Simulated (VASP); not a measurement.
# VOF3 (P2_1) in VASP: electric field gradients with PBEsol

Aim: the electric field gradients of VOF3 with PBEsol.

Program: VASP 6.6.1. These are calculated values, not measurements. Logs are shortened: lines on timing, memory, paths and dates and some standing lists are left out, and cuts for length are marked.

**1. The cell of the first run**

The structure is monoclinic, space group P2_1 (No. 4). The conventional cell has a = 5.521 Å, b = 5.400 Å, c = 5.584 Å, α = 90.00°, β = 119.09°, γ = 90.00°. Within 2.2 Å of V (site symmetry 1) lie 2 O at 1.65 to 2.12 Å and 3 F at 1.76 to 1.80 Å. Within 2.7 Å of F (site symmetry 1) lie 2 V at 1.80 to 2.47 Å and 4 F at 2.60 to 2.66 Å and 1 O at 2.66 Å. F (site symmetry 1) has 1 V at 1.76 Å within 2.3 Å. F (site symmetry 1) has 1 V at 1.77 Å within 2.4 Å. O (site symmetry 1) has 2 V at 1.65 to 2.12 Å within 2.2 Å.

**2. Electric field gradients, PBEsol**

INCAR

```
ALGO = Normal
EDIFF = 1E-8
ENCUT = 520
GGA = PS
ISIF = 2
ISMEAR = -1
LASPH = True
LCHARG = False
LEFG = True
LREAL = False
LWAVE = False
NBANDS = 51
NELM = 60
PREC = Accurate
SIGMA = 0.02
```

KPOINTS

```
k-points
0
Gamma
  4 3 4
```

POSCAR

```
VOF3
1.0
    5.5208210000      0.0000000000      0.0000000000
    0.0000000000      5.4002680000      0.0000000000
   -2.7150470000      0.0000000000      4.8792840000
V F O
2 6 2
Direct
    0.7240540000      0.5515300000      0.7052450000
    0.2759460000      0.0515300000      0.2947550000
    0.9812460000      0.7789950000      0.9043460000
    0.4248790000      0.0526390000      0.0778540000
    0.5751210000      0.5526390000      0.9221460000
    0.9398450000      0.3968640000      0.6009060000
    0.0187540000      0.2789950000      0.0956540000
    0.0601550000      0.8968640000      0.3990940000
    0.5078510000      0.7199730000      0.4392720000
    0.4921490000      0.2199730000      0.5607280000
```

Potentials or basis: VASP PAW PBE potentials, release 64 (V_sv, F, O).

Started as:

```console
$ cat potpaw_PBE.64/V_sv/POTCAR potpaw_PBE.64/F/POTCAR potpaw_PBE.64/O/POTCAR > POTCAR
$ mpirun -np 1 vasp_std > vasp.out
```

OUTCAR:

```text
EDIFF = 1E-8
   ENCUT = 520
   GGA = PS
   ISIF = 2
   ISMEAR = -1
   LASPH = True
   LREAL = False
   NELM = 60
   PREC = Accurate

 ion  position               nearest neighbor table
   1  0.724  0.552  0.705-   9 1.65   5 1.76   6 1.77   3 1.80  10 2.12
   2  0.276  0.052  0.295-  10 1.65   4 1.76   8 1.77   7 1.80   9 2.12
   3  0.981  0.779  0.904-   1 1.80
   4  0.425  0.053  0.078-   2 1.76
   5  0.575  0.553  0.922-   1 1.76
   6  0.940  0.397  0.601-   1 1.77
   7  0.019  0.279  0.096-   2 1.80
   8  0.060  0.897  0.399-   2 1.77
   9  0.508  0.720  0.439-   1 1.65   2 2.12
  10  0.492  0.220  0.561-   2 1.65   1 2.12

  LATTYP: Found a simple monoclinic cell.
 ALAT       =     5.5208210000
 B/A-ratio  =     0.9781639361
 C/A-ratio  =     1.0114086799
 COS(beta)  =    -0.4862358872

  Lattice vectors:

 A1 = (   5.5208210000,   0.0000000000,   0.0000000000)
 A2 = (   0.0000000000,   5.4002680000,   0.0000000000)
 A3 = (  -2.7150470000,   0.0000000000,   4.8792840000)

Analysis of symmetry for initial positions (statically):
=====================================================================
 Subroutine PRICEL returns:
 Original cell was already a primitive cell.

 Routine SETGRP: Setting up the symmetry group for a
 simple monoclinic supercell.

 Subroutine GETGRP returns: Found  2 space group operations
 (whereof  1 operations were pure point group operations)
 out of a pool of  4 trial point group operations.

The static configuration has the point symmetry C_1 .
 The point group associated with its full space group is C_2 .

Analysis of symmetry for dynamics (positions and initial velocities):
=====================================================================
 Subroutine PRICEL returns:
 Original cell was already a primitive cell.

 Routine SETGRP: Setting up the symmetry group for a
 simple monoclinic supercell.

 Subroutine GETGRP returns: Found  2 space group operations
 (whereof  1 operations were pure point group operations)
 out of a pool of  4 trial point group operations.

The dynamic configuration has the point symmetry C_1 .
 The point group associated with its full space group is C_2 .

 Subroutine INISYM returns: Found  2 space group operations
 (whereof  1 operations are pure point group operations),
 and found     1 'primitive' translations

----------------------------------------------------------------------------------------

                                     Primitive cell

  volume of cell :     145.4705

  direct lattice vectors                    reciprocal lattice vectors
     5.520821000  0.000000000  0.000000000     0.181132480  0.000000000  0.100790033
     0.000000000  5.400268000  0.000000000     0.000000000  0.185175995  0.000000000
    -2.715047000  0.000000000  4.879284000     0.000000000  0.000000000  0.204948103

  length of vectors
     5.520821000  5.400268000  5.583806279     0.207286290  0.185175995  0.204948103

  position of ions in fractional coordinates (direct lattice)
     0.724054000  0.551530000  0.705245000
     0.275946000  0.051530000  0.294755000
     0.981246000  0.778995000  0.904346000
     0.424879000  0.052639000  0.077854000
     0.575121000  0.552639000  0.922146000
     0.939845000  0.396864000  0.600906000
     0.018754000  0.278995000  0.095654000
     0.060155000  0.896864000  0.399094000
     0.507851000  0.719973000  0.439272000
     0.492149000  0.219973000  0.560728000
[... 84 lines left out ...]
   IBRION =     -1    ionic relax: 0-MD 1-quasi-New 2-CG
   NFREE  =      0    steps in history (QN), initial steepest desc. (CG)
   ISIF   =      2    stress and relaxation
   ISYM   =      2    0-nonsym 1-usesym 2-fastsym
   POTIM  = 0.5000    time-step for ionic-motion
   TEBEG  =    0.0;   TEEND  =   0.0 temperature during run
   PSTRESS=    0.0 pullay stress
   NELECT =      80.0000    total number of electrons
   NUPDOWN=      -1.0000    fix difference up-down
   EMIN   =  10.00;   EMAX   =-10.00  energy-range for DOS
   EFERMI =   0.00;   METHOD = LEGACY
   ISMEAR =    -1;   SIGMA  =   0.02  broadening in eV -4-tet -1-fermi 0-gaus
   EFERMI_NEDOS =   21; number of points for ismear=-14 and -15
   IALGO  =     38    algorithm
   IMIX   =      4    mixing-type and parameters
     AMIX     =   0.40;   BMIX     =  1.00
     AMIX_MAG =   1.60;   BMIX_MAG =  1.00
  volume/ion in A,a.u.               =      14.55        98.17
  Fermi-wavevector in a.u.,A,eV,Ry     =   1.341260  2.534615 24.476605  1.798980
  Thomas-Fermi vector in A             =   2.469508
   LORBIT       =      0    0 simple, 1 ext, 2 COOP (PROOUT), +10 PAW based schemes
   GGA     = PS    functional components
   LHFCALC =     F    Hartree Fock is set to
   AEXX    =    0.0000 exact exchange contribution
   IVDW    =     0    specifies the selected vdW correction
   LEPSILON=     F    determine dielectric tensor
   LRPA    =     F    only Hartree local field effects (RPA)
 non-spin polarized calculation
  energy-cutoff  :      520.00
  volume of cell :      145.47
 maximum number of plane-waves:      3933
 NGX is ok and might be reduce to    42
   NGX = 21   NGY = 21   NGZ = 21

 number of electron      79.9999996 magnetization

 Free energy of the ion-electron system (eV)
  ---------------------------------------------------
  ext. energy  EPLUGINS =         0.00000000
  ---------------------------------------------------
  free energy    TOTEN  =       -67.49981667 eV

  energy without entropy =      -67.49981667  energy(sigma->0) =      -67.49981667

 E-fermi :  -2.2318     XC(G=0):  -8.8372

 val. band max:       -2.7058849004   @ k =   0.0000   0.3333   0.5000
 cond. band min:       0.2845025241   @ k =   0.5000   0.0000   0.2500
 fundamental gap:      2.9903874245
 Fermi energy:        -2.2318221118

 k-point     1 :       0.0000    0.0000    0.0000
  band No.  band energies     occupation
      1     -66.4473      2.00000
      2     -66.4455      2.00000
      3     -40.4806      2.00000
      4     -40.4665      2.00000
      5     -40.4397      2.00000
      6     -40.4316      2.00000
[... 1069 lines left out ...]
     50       3.4582      0.00000
     51       8.4294      0.00000

------------------------ aborting loop because EDIFF is reached ----------------------------------------

  FORCE on cell =-STRESS in cart. coord.  units (eV):
  Direction    XX          YY          ZZ          XY          YZ          ZX
  --------------------------------------------------------------------------------------
  -------------------------------------------------------------------------------------
  Total       -5.8225812     -5.3463248     -5.9630070      0.0000000      0.0000000      0.0657364
  in kB      -64.1284964    -58.8831241    -65.6751119      0.0000000      0.0000000      0.7240053
  external PRESSURE =     -62.8955774 kB  Pullay stress =       0.0000000 kB

 VOLUME and BASIS-vectors are now :
 -----------------------------------------------------------------------------
  energy-cutoff  :      520.00
  volume of cell :      145.47
      direct lattice vectors                 reciprocal lattice vectors
     5.520821000  0.000000000  0.000000000     0.181132480  0.000000000  0.100790033
     0.000000000  5.400268000  0.000000000     0.000000000  0.185175995  0.000000000
    -2.715047000  0.000000000  4.879284000     0.000000000  0.000000000  0.204948103

 POSITION                                       TOTAL-FORCE (eV/Angst)
 -----------------------------------------------------------------------------------
      2.08260      2.97841      3.44109        -0.129497      0.728319     -0.524550
      0.72317      0.27828      1.43819         0.129497      0.728319      0.524550
      2.96194      4.20678      4.41256        -0.401885     -0.515932     -0.366958
      2.13430      0.28426      0.37987        -0.683701     -0.089327      0.556987
      0.67147      2.98440      4.49941         0.683701     -0.089327     -0.556987
      3.55723      2.14317      2.93199        -0.779372      0.342974      0.228829
     -0.15617      1.50665      0.46672         0.401885     -0.515932      0.366958
     -0.75145      4.84331      1.94729         0.779372      0.342974     -0.228829
      1.61111      3.88805      2.14333         0.310258     -0.466035      1.097724
      1.19466      1.18791      2.73595        -0.310258     -0.466035     -1.097724
 -----------------------------------------------------------------------------------
    total drift:                               -0.000001      0.001591      0.000002

  FREE ENERGIE OF THE ION-ELECTRON SYSTEM (eV)
  ---------------------------------------------------
  free  energy   TOTEN  =       -67.4998166718 eV

  energy  without entropy=      -67.4998166718  energy(sigma->0) =      -67.49981667

 Electric field gradients (V/A^2)
---------------------------------------------------------------------
 ion       V_xx      V_yy      V_zz      V_xy      V_xz      V_yz
---------------------------------------------------------------------
   1     -42.519    40.845     1.674    38.673    31.783     6.506
   2     -42.519    40.845     1.674   -38.673    31.783    -6.506
   3     -20.195    14.443     5.753    44.370    40.919    63.233
   4      32.592   -36.628     4.036     1.584   -53.722   -28.146
   5      32.592   -36.628     4.036    -1.584   -53.722    28.146
   6      64.085   -26.011   -38.074   -27.541   -27.667    28.501
   7     -20.195    14.443     5.753   -44.370    40.919   -63.233
   8      64.085   -26.011   -38.074    27.541   -27.667   -28.501
   9     -17.866    25.012    -7.146     2.239    23.305    -6.375
  10     -17.866    25.012    -7.146    -2.239    23.305     6.375
---------------------------------------------------------------------

 Electric field gradients after diagonalization (V/A^2)
 (convention: |V_zz| > |V_xx| > |V_yy|)
----------------------------------------------------------------------
 ion       V_xx      V_yy      V_zz     asymmetry (V_yy - V_xx)/ V_zz
----------------------------------------------------------------------
   1      61.809     6.809   -68.618       0.802
   2      61.809     6.809   -68.618       0.802
   3     -53.316   -49.725   103.041       0.035
   4     -59.588   -17.406    76.994       0.548
   5     -59.588   -17.406    76.994       0.548
   6     -61.348   -20.611    81.959       0.497
   7     -53.316   -49.725   103.041       0.035
   8     -61.348   -20.611    81.959       0.497
   9      26.395    10.555   -36.950       0.429
  10      26.395    10.555   -36.950       0.429
----------------------------------------------------------------------

           NMR quadrupolar parameters

 Cq : quadrupolar parameter    Cq=e*Q*V_zz/h
 eta: asymmetry parameters     (V_yy - V_xx)/ V_zz
 Q  : nuclear electric quadrupole moment in mb (millibarn)
----------------------------------------------------------------------
 ion       Cq(MHz)       eta       Q (mb)
----------------------------------------------------------------------
   1      -0.166       0.802       1.000
   2      -0.166       0.802       1.000
   3       0.249       0.035       1.000
   4       0.186       0.548       1.000
   5       0.186       0.548       1.000
   6       0.198       0.497       1.000
   7       0.249       0.035       1.000
   8       0.198       0.497       1.000
   9      -0.089       0.429       1.000
  10      -0.089       0.429       1.000
----------------------------------------------------------------------
```

Run time: 3 min. Hardware: 1 thread of Intel Xeon Platinum 8559C (Emerald Rapids), shared host; peak memory 0.31 GiB.

What came out:

```
Free energy                             : -67.4998 eV
Pressure                                : -6.3 GPa
Largest force                           : 1.232 eV/Å
Band gap on the k mesh                  : 2.99 eV (least direct gap 3.02 eV)
Largest electric field gradient by atom : V -68.6; F +103.0, +77.0, +82.0 (each value once); O -37.0 V/Å²
```

Forces on the atoms (eV/Å):
```
V   -0.129  0.728 -0.525
V    0.129  0.728  0.525
F   -0.402 -0.516 -0.367
F   -0.684 -0.089  0.557
F    0.684 -0.089 -0.557
F   -0.779  0.343  0.229
F    0.402 -0.516  0.367
F    0.779  0.343 -0.229
O    0.310 -0.466  1.098
O   -0.310 -0.466 -1.098
```

Levels at points of the mesh, in eV from the valence-band top:
```tsv
k point	band 38	band 39	band 40	band 41	band 42	band 43
(0.00, 0.00, 0.00)	-0.11	-0.04	-0.02	3.07	3.08	3.16
(0.50, 0.00, 0.00)	-0.28	-0.24	-0.08	3.07	3.20	3.20
(0.00, 0.00, 0.50)	-0.27	-0.24	-0.03	3.07	3.20	3.21
(0.50, 0.00, 0.50)	-0.11	-0.10	-0.05	3.02	3.16	3.17
```

Electric field gradients, principal values (V/Å²):
```csv
atom,least,middle,greatest (by size)
1 V,6.809,61.809,-68.618
2 V,6.809,61.809,-68.618
3 F,-49.725,-53.316,103.041
4 F,-17.406,-59.588,76.994
5 F,-17.406,-59.588,76.994
6 F,-20.611,-61.348,81.959
7 F,-49.725,-53.316,103.041
8 F,-20.611,-61.348,81.959
9 O,10.555,26.395,-36.950
10 O,10.555,26.395,-36.950
```

Caveat: the cell stands under tension; without QUAD_EFG the Cq values of the log hold for a quadrupole moment of 1 mb, not for the nuclei; the PAW data sets were made with another functional, which shifts forces and pressure a little.
